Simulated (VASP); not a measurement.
## MnS: energy above the lowest point against volume scale, fitted and tested on a withheld row

System: MnS, 2 Mn and 2 S in the cell, space group R-3m. From the study “MnS with r2SCAN: from relaxation to properties”.

Method: r2SCAN, spin-polarised from an antiferromagnetic start; plane waves and PAW (Mn_pv, S) (VASP 6.6.1). Settings shared by all rows: PAW datasets (Mn_pv, S), PAW release PBE 64, 8×8×8 k-mesh, ENCUT 400 eV, ISMEAR 0, SIGMA 0.05 eV, starting moments 4.338 -4.338 0 0 μB. Semilocal functionals usually underestimate gaps. Only a few collinear orders were tried, on the cell as listed. No search among competing phases was made, and a listed structure need not be the one stable at ambient conditions. All values are for a static lattice at zero temperature.

Results; the value marked ? is withheld:

```tsv
volume scale	energy above the lowest point (meV/atom)
0.94	21.26
0.96	?
0.98	2.76
1	0.00
1.02	0.97
1.04	5.19
1.06	12.48
```

**Question.** What energy above the lowest point should the row at volume scale = 0.96 hold? Fit a suitable law to the other rows.

**Law.** Energy against volume follows the Birch–Murnaghan form, which is a polynomial in the Eulerian strain: third order, a cubic in t = (V/1)^(−2/3) − 1. In symbols, E = c0 + c1 t + c2 t² + c3 t³, with energy above the lowest point in meV/atom.

**Fit.** Least squares on 6 rows gives c0 = -0.0013879, c1 = 63.2194, c2 = 10362.6 and c3 = 2940.55.

```tsv
volume scale	t	computed	fit	computed − fit
0.94	0.042113	21.26	21.259	0.001
0.98	0.01356	2.76	2.768	-0.008
1	0	0.00	-0.001	0.001
1.02	-0.013115	0.97	0.945	0.025
1.04	-0.025808	5.19	5.219	-0.029
1.06	-0.038101	12.48	12.471	0.009
```

The slope vanishes at t = -0.003054, so the minimum lies at V = 1 × (1 + t)^(−3/2) = 1.005.

Shape and fractional positions are held, so this modulus can lie above that of a cell free to relax.

**Prediction.** At volume scale = 0.96, t = 0.027588, so the law predicts 9.692 meV/atom. The computed value is 9.92 meV/atom, 0.228 above the prediction. The row lies between fitted rows, so this is an interpolation. The miss is 14 times the rms residual of the fit, 0.016.

Wall times in the study that this comes from, which may hold more runs than are used here (VASP, SCF, r2SCAN, spin-polarised, MnS, 4 atoms, k-mesh 8×8×8, cutoff 400 eV): 7 runs, 75 to 93 s each, on 8 MPI ranks of AMD EPYC 7R43 (Zen 3), shared host.

[Lines on the potential files, build, host, timing and source positions are cut from VASP's logs without a mark.]

[Logs are printed without paths, hosts, clocks, repeated set-up lines and the standing remarks that a program may print on its own settings, such as how far it seeks lower states.]

[Hosts, paths, dates, database ids (printed as entryN), source tags and the programs' standing remarks are cut or masked in the printed files.]

[A measured line is paired with the nearest computed mode of its activity, which favours agreement.]

[In band tables of VASP the shares of atoms and orbitals are scaled to a sum of 1 inside the atoms' spheres.]
